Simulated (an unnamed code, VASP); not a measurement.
This is a calculation of Mg3Mn for VASP 6.6.1.

File INCAR:

```
PREC = Accurate ; ENCUT = 520
EDIFF = 1E-7 ; ISMEAR = -1
SIGMA = 0.05 ; LREAL = F
LASPH = T ; NELM = 100
ALGO = Normal ; ISIF = 2
LWAVE = F ; LCHARG = F
ISPIN = 2 ; MAGMOM = 4 0 0 0
LORBIT = 11 ; LMAXMIX = 4
GGA = PE ; NBANDS = 22
```

File KPOINTS:

```
regular mesh
0
Gamma
  9 6 5
```

Contents of POSCAR:

```
Mg3Mn
1.0
    3.0743696023      0.0000000000      0.0000000000
    0.0000000000      4.8675779620      0.0000000000
    0.0000000000      0.0000000000      5.2658717064
Mn Mg
1 3
Direct
    0.0000000000      0.0000000000      0.1677160000
    0.0000000000      0.5000000000      0.8422770000
    0.5000000000      0.5000000000      0.3238520000
    0.5000000000      0.0000000000      0.6661540000
```

Potentials or basis: VASP PAW PBE potentials, release 64 (Mn_pv, Mg).

Command:

```bash
$ cat potpaw_PBE.64/Mn_pv/POTCAR potpaw_PBE.64/Mg/POTCAR > POTCAR
$ mpirun -np 1 vasp_std > vasp.out
```

Set up the same calculation for the unnamed code. Potentials there: unnamed-code PAW.

As run (the cutoff follows the program's own potentials):

Contents of input.yaml:

```yaml
crystal:
  lattice:
    - [3.0743696023, 0.0, 0.0]
    - [0.0, 4.867577962, 0.0]
    - [0.0, 0.0, 5.2658717064]
  atoms:
    - { symbol: Mn, position: [0.0, 0.0, 0.167716], spin: 4.0 }
    - { symbol: Mg, position: [0.0, 0.5, 0.842277] }
    - { symbol: Mg, position: [0.5, 0.5, 0.323852] }
    - { symbol: Mg, position: [0.5, 0.0, 0.666154] }
hamiltonian:
  xc: pbe
  pseudopotentials: { kind: paw }
magnetization:
  spin_polarized: true
kpoints:
  mp_grid: { grid: [9, 6, 5] }
scf:
  occupations: { method: fermi_dirac, width: 0.05 }
output:
  forces: true
  stress: true
  eigenvalues: true
```

Potentials or basis: unnamed-code PAW.

Launch:

```sh
$ dft run input.yaml --threads 2 --pin off --max-ram 5120MiB --backend cpu --events-out ev --progress --plain --runs-dir out
```

Both were run:

|  | VASP | unnamed code | unnamed code less VASP |
| --- | --- | --- | --- |
| gap on the k mesh at the Fermi level (eV) | none | none | - |
| pressure (GPa) | 0.7 | 0.8 | +0.09 |
| largest component of the traceless stress (GPa) | 0.18 | 0.20 | +0.013 |
| rms of the force components (eV/Å) | 0.019 | 0.019 | +0.0007 |
| net moment per atom (μB) | 0.92 | 0.92 | 0.000 |
| size of the moment on the site where the two differ most (μB) | 3.67 | 3.77 | +0.101 |

Site moments also hang on the region over which each program counts them. Atom by atom the forces differ by 0.001 eV/Å (rms over components). A gap of «none» marks a metal or a gap that the smearing closes. With one functional, cell and mesh, what is left measures potentials, basis and numerics. The two sets of potentials don't hold the same shells in valence.

Run times:

- unnamed code: 28 s of wall time on 2 threads of an Intel Xeon at 2.5 GHz (Skylake/Cascade Lake), started by `dft run input.yaml --threads 2 --pin off --max-ram 5120MiB --backend cpu --events-out ev --progress --plain --runs-dir out`.

Each run was timed once on a host shared with other jobs, which can slow it. A run may also have computed things that aren't shown. The unnamed code was a development build. These times show the scale of the cost.
